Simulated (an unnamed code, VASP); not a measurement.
# ZnS: VASP beside the unnamed code, part 2 of 2

Aim: how closely do two programs agree when they are given the same cell, functional and k mesh? The cell is taken from a series of runs on this material, whose earlier steps may have relaxed, scaled, displaced or heated it; both programs get it as it stands.

VASP 6.6.1 and the unnamed code.

So far: The structure; VASP: zone-centre phonons, PBE.

**3. The unnamed code: zone-centre phonons, PBE**

Level of this step: the unnamed code beside VASP: Kohn-Sham DFT, plane waves, PBE (unnamed code).

The unnamed code runs on its PAW soft_1 files.

The same cell, functional and mesh now go to the unnamed code, which takes its cutoff from its data sets.

input.yaml

```yaml
crystal:
  lattice:
    - [0.0, 2.7318147933, 2.6946125468]
    - [2.7318147933, 0.0, 2.6946125468]
    - [2.7318147933, 2.7318147933, 0.0]
  atoms:
    - { symbol: S, position: [0.0, 0.0, 0.0] }
    - { symbol: Zn, position: [0.75, 0.75, 0.75] }
kpoints:
  mp_grid: { grid: [12, 12, 12] }
hamiltonian:
  xc: pbe
  pseudopotentials: { kind: paw, paw: { folder: soft_1 } }
scf:
  occupations: { method: fixed }
output:
  eigenvalues: true
phonons:
  method: dfpt
  dielectric: true
  rigid_motions: translations
```

Run with:

```
$ dft run input.yaml --threads 4 --pin off --max-ram 10240MiB --backend cpu --events-out ev --progress --plain --runs-dir out
```

Numbers of over 12 decimals in the logs are rounded to 6 here.

Log:

```text
Engine: dft, x86_64-unknown-linux-gnu
Pseudopotentials: kind: paw
Pseudopotential: S, paw, valence charge 6, recommended cutoff 420 eV (normal), soft_1/S.paw
Pseudopotential: Zn, paw, valence charge 12, recommended cutoff 420 eV (normal), soft_1/Zn.paw
Functional definition: PBE
  parameter kappa = 0.804
  parameter beta = 0.066725
  exchange = pbe_x(kappa = kappa, mu = beta*pi^2/3)
  correlation = pbe_c(beta = beta)
Crystal: 2 atoms, lattice volume = 40.219 Å³
Basis set: ecut = 420 eV, 781 PW (Γ), exchange–correlation on 54×54×54 points (8 copies of the dense FFT grid, shifted against one another)
Bands: 13, of which v1, the nominal top of the filled ones, is band 9 counted from 1 (8 counted from 0)
Symmetry: 8 space group operations
k-points: 868 of 1728 (irreducible under 1 space group operation, time reversal used)
Non-local potential: S, projectors of the file, l = 0: 2, l = 1: 2, l = 2: 1
Non-local potential: Zn, projectors of the file, l = 0: 2, l = 1: 2, l = 2: 3, l = 3: 1
PAW form: soft (Blöchl's): semilocal exchange-correlation on the pseudo side does not see the compensation charge
PAW one-centre angular grid: S, 110 points (default); XC on 64 Gauss nodes
PAW one-centre angular grid: Zn, 590 points (default); XC on 64 Gauss nodes
Initial density: superposition of atomic densities (chi_scale 0.1, normalization cell, long waves kept (reshape's long-wave potential 0.00 eV rms))
Initial wavefunctions: pseudopotential atomic-orbital guess
Functional: x = pbe(κ = 0.804, μ = 0.219515), c = pbe(β = 0.066725)
SCF iter   1: F=—  HF=-4222.828948 eV  |F-HF|=—  |Δ(HF+E_count)|=         —  Δρ=4.12e-2  dr2=4.12e-1  ethr=3.10e-3  ⟨swp⟩=5.1  Hψ=67447  notcnv=0  defer=1677
preconditioner: auto → none  [insulator: Δε(μ)=2.192 eV  Ē_g=12.466 eV  n_scr=14 (ndim 8)  ℏωp=24.8 eV  f_vac=0.000  ε∞_Penn≈5.0]
SCF iter   2: F=—  HF=-4222.746908 eV  |F-HF|=—  |Δ(HF+E_count)|=   8.20e-2  Δρ=1.43e-2  dr2=4.59e-2  ethr=2.29e-3  ⟨swp⟩=2.0  Hψ=26948  notcnv=0  defer=1690
SCF iter   3: F=—  HF=-4222.738785 eV  |F-HF|=—  |Δ(HF+E_count)|=   8.12e-3  Δρ=1.04e-2  dr2=2.11e-2  ethr=2.55e-4  ⟨swp⟩=2.0  Hψ=20010  notcnv=0  defer=1722
SCF iter   4: F=—  HF=-4222.735474 eV  |F-HF|=—  |Δ(HF+E_count)|=   3.31e-3  Δρ=2.40e-3  dr2=1.71e-3  ethr=1.17e-4  ⟨swp⟩=2.0  Hψ=26878  notcnv=0  defer=1734
SCF iter   5: F=—  HF=-4222.735407 eV  |F-HF|=—  |Δ(HF+E_count)|=   6.70e-5  Δρ=6.24e-4  dr2=8.86e-5  ethr=9.50e-6  ⟨swp⟩=2.2  Hψ=18924  notcnv=0  defer=1734
SCF iter   6: F=—  HF=-4222.735445 eV  |F-HF|=—  |Δ(HF+E_count)|=   3.86e-5  Δρ=9.21e-5  dr2=1.58e-6  ethr=4.92e-7  ⟨swp⟩=2.7  Hψ=19738  notcnv=0  defer=1048
SCF iter   7: F=—  HF=-4222.735446 eV  |F-HF|=—  |Δ(HF+E_count)|=   2.70e-7  Δρ=1.10e-5  dr2=3.38e-8  ethr=8.77e-9  ⟨swp⟩=2.0  Hψ=17619  notcnv=0
SCF iter   8: F=—  HF=-4222.735446 eV  |F-HF|=—  |Δ(HF+E_count)|=   8.80e-9  Δρ=8.68e-7  dr2=2.72e-10  ethr=1.88e-10  ⟨swp⟩=2.0  Hψ=18354  notcnv=0
SCF iter   9: F=-4222.735446 eV  HF=-4222.735446 eV  |F-HF|=4.00e-11  |Δ(HF+E_count)|=  1.20e-10  Δρ=3.05e-7  dr2=1.60e-11  ethr=1.00e-12  ⟨swp⟩=9.1  Hψ=84721  notcnv=0
SCF 1 converged in 9 iterations: F = -4222.735446 eV  dr2 = 1.60e-11
  greatest PAW one-centre occupation: 0.984 electrons in one spin orbital (limit 2), on the Zn atom at site 1 (counted from 0), in its partial waves of l = 2
NSCF: frozen V_eff on 3 k-points
DFPT response loops at Γ: preconditioner auto → none (the input reference at scf.mixing.eps_inf says where Resta's filter doesn't serve); β = 0.50; Broyden in place of MSR1
── the response to a field inside a basis, on 12×12×12 k-points: an SCF that follows is theirs, and a resumed run solves both again ──
Bands: 10, of which v1, the nominal top of the filled ones, is band 9 counted from 1 (8 counted from 0)
k-points: 468 of 1728 (irreducible under 2 space group operations, time reversal used)
Initial density: handed on by an earlier stage of this run
Initial wavefunctions: pseudopotential atomic-orbital guess (no wavefunctions were taken with the density)
Eigensolver: Dense (468 Hₖ)
SCF iter   1: F=—  HF=-4222.735949 eV  |F-HF|=—  |Δ(HF+E_count)|=         —  Δρ=3.63e-4  dr2=1.93e-5  ethr=1.00e-1
preconditioner: auto → none  [insulator: Δε(μ)=2.165 eV  Ē_g=9.780 eV  n_scr=14 (ndim 8)  ℏωp=24.8 eV  f_vac=0.027  ε∞_Penn≈7.5]
SCF iter   2: F=—  HF=-4222.735945 eV  |F-HF|=—  |Δ(HF+E_count)|=   4.52e-6  Δρ=4.07e-4  dr2=2.87e-5  ethr=1.07e-7
SCF iter   3: F=—  HF=-4222.735960 eV  |F-HF|=—  |Δ(HF+E_count)|=   1.56e-5  Δρ=3.77e-4  dr2=3.36e-5  ethr=1.07e-7
SCF iter   4: F=-4222.735944 eV  HF=-4222.735944 eV  |F-HF|=1.81e-8  |Δ(HF+E_count)|=   1.66e-5  Δρ=1.71e-5  dr2=5.93e-8  ethr=1.07e-7
SCF 1 converged in 4 iterations: F = -4222.735944 eV  dr2 = 5.93e-8
  greatest PAW one-centre occupation: 0.983 electrons in one spin orbital (limit 2), on the Zn atom at site 1 (counted from 0), in its partial waves of l = 2
DFPT response loops at Γ: mixed as the last ones told, above
SCF converged after 9 iterations
Free energy (F): -4222.735446 eV
Harris-Foulkes:  -4222.735446 eV  (|F-HF|=4.00e-11)
Internal energy: -4222.735446 eV  (E = F + TS)
E sigma→0 (E₀):  -4222.735446 eV
Fermi energy:    5.554654 eV
--- Per-component energies (eV) ---
  E_band       = 1.484106
  E_kinetic    = 252.678359
  E_local      = -2279.842549  (includes V_loc(G=0)·N_el)
  E_nonlocal   = 854.856796
  E_hartree    = 868.648239
  E_xc         = -167.134912
  E_vxc        = -133.435794  (∫ρ·V_xc dr)
  E_paw        = -2506.533070  (= ΣΔE_a)
  E_vpaw       = -430.068723  (= ΣTr[D̂ρ^β])
  E_aug_tail   = -0.000250  (compensation charges beyond the density's cutoff)
  E_ewald      = -1245.408059
  E_smearing   = -0.000000  (= −TS)
  E_closure    = 0.000000  (closes the sum)
  Σ components = -4222.735446   (vs F -4222.735446, Δ=0.00e0)
--- Band table (eV; the first three rows and the last of 868) ---
  k-point 0: bands = [... 5 lower, -0.2616, 5.5083, 5.5083, 5.5547, 7.5459, 11.9073, 11.9073, 11.9076]
  k-point 1: bands = [... 5 lower, -0.2627, 4.9395, 5.4403, 5.4752, 8.0146, 11.8266, 12.0234, 12.0286]
  k-point 2: bands = [... 5 lower, -0.2641, 3.8627, 5.2647, 5.3075, 8.6622, 11.8619, 12.2869, 12.3109]
  k-point 867: bands = [... 5 lower, -0.0668, 0.3565, 4.6481, 4.7204, 8.7851, 12.3763, 12.4944, 14.3156]
--- Phonons (Γ-DFPT): 4 representative perturbations + reference, on 868 of 1728 k-points (Σ response iterations 12) ---
  k mesh reduced under 1 symmetry operation, with k and −k counted as one. Each operation leaves every solved perturbation unchanged. A smaller set is not considered because the run solves the response to a homogeneous field
  ASR residual: 2.494e-4 → 0.000e0 eV/Å²; symmetrization residual: 8.137e-6 eV/Å²
  ASR residual per site (eV/Å²): 4.26e-5 2.49e-4
  Γ frequencies (cm⁻¹): 0.00 0.00 0.00 260.41 261.82 261.82
  ε∞ (high-frequency dielectric tensor):
        5.952949    -0.000000    -0.000000
       -0.000000     5.952949    -0.000000
       -0.000000    -0.000000     5.899445
  ε⁰ (static dielectric tensor: ions relaxed, cell fixed):
        9.359128    -0.000000    -0.000000
       -0.000000     9.359128     0.000000
       -0.000000     0.000000     9.221727
  ε⁰ − ε∞ (ionic part):
        3.406178    -0.000000    -0.000000
       -0.000000     3.406178     0.000000
       -0.000000     0.000000     3.322282
  softest optical mode at Γ: 260.41 cm⁻¹; the repairs (sum rule, projections) moved no ω² at Γ by more than (1.20 cm⁻¹)²
  Born effective charges Z* (e; rows j = field, columns β = displacement):
    site 0:
        -2.02618    0.00000    0.00000
         0.00000   -2.02618    0.00000
         0.00000    0.00000   -1.99030
    site 1:
         2.02618   -0.00000   -0.00000
        -0.00000    2.02618   -0.00000
        -0.00000   -0.00000    1.99030
  Z* charge neutrality: 4.041e-4 e pre-enforcement
  solved inside a basis spanned on kpoints, on 12×12×12 k-points, its susceptibility summed on 16×16×16: ε∞ is read to err by 1.5e-2, Z* by 1.3e-2 e (field_mesh: kpoints solves on kpoints); Z* is corrected for what the basis lacks
  optical modes at Γ without the LO–TO term, one row a degenerate level:
      ω (cm⁻¹)  modes    IR ((D/Å)²/amu)
        260.41      1             4.2484
        261.82      2             8.8060
  optical modes at Γ + LO–TO along q̂ = [1.0000, 0.0000, 0.0000]:
      ω (cm⁻¹)  modes    IR ((D/Å)²/amu)
        260.41      1             4.2484
        261.82      1             4.4030
        328.29      1             4.4030
  optical modes at Γ + LO–TO along q̂ = [0.0000, 1.0000, 0.0000]:
      ω (cm⁻¹)  modes    IR ((D/Å)²/amu)
        260.41      1             4.2484
        261.82      1             4.4030
        328.29      1             4.4030
  optical modes at Γ + LO–TO along q̂ = [0.0000, 0.0000, 1.0000]:
      ω (cm⁻¹)  modes    IR ((D/Å)²/amu)
        261.82      2             8.8060
        325.58      1             4.2484
```

Wall time 1.9 min (4 threads of Intel Xeon Platinum 8259CL at 2.50GHz (Skylake/Cascade Lake), shared host); peak memory 1.9 GiB.

**4. Differences**

Known differences besides the potentials themselves: fixed occupations in the unnamed code, narrow Gaussian smearing in VASP; VASP's response is taken on the typed mesh, the unnamed code refines its own for the field response alone; the cutoff is 420 eV in the unnamed code and 500 eV in VASP. Total energies have different zeros and are not compared.

Both answers:

| quantity | unnamed code | VASP | difference |
| --- | --- | --- | --- |
| ε∞ xx | 5.95 | 5.94 | +0.14 % |
| ε∞ yy | 5.95 | 5.94 | +0.14 % |
| ε∞ zz | 5.90 | 5.89 | +0.11 % |
| Born charge of S1 (mean of the diagonal) (e) | -2.01 | -2.03 | +0.02 |
| Born charge of Zn2 (mean of the diagonal) (e) | 2.01 | 2.03 | -0.02 |
| optical mode 1 (cm⁻¹) | 260.4 | 260.5 | -0.04 % |
| optical mode 2 to 3 (cm⁻¹) | 261.8 | 262.3 | -0.17 % |

Modes are paired by rising frequency, not by their patterns, so a pair may set unlike modes beside each other; they are those without the splitting of longitudinal modes.

**5. Outcome**

```json
{
  "r.m.s. difference of the optical zone-centre modes, each program's sorted by frequency (zone-centre phonons, PBE)": "0.37 cm⁻¹"
}
```

The r.m.s. difference of the optical zone-centre modes, each program's sorted by frequency is 0.37 cm⁻¹ (zone-centre phonons, PBE). Such differences can come from data sets, numerical settings and the points named under the comparisons, not from the functional's error against experiment.

[Lines on the potential files, build, host, timing and source positions are cut from VASP's logs without a mark.]

[Logs are printed without paths, hosts, clocks, repeated set-up lines and the standing remarks that a program may print on its own settings, such as how far it seeks lower states.]

[Hosts, paths, dates, database ids (printed as entryN), source tags and the programs' standing remarks are cut or masked in the printed files.]

[VASP runs that did not converge can be left out without a line of their own.]
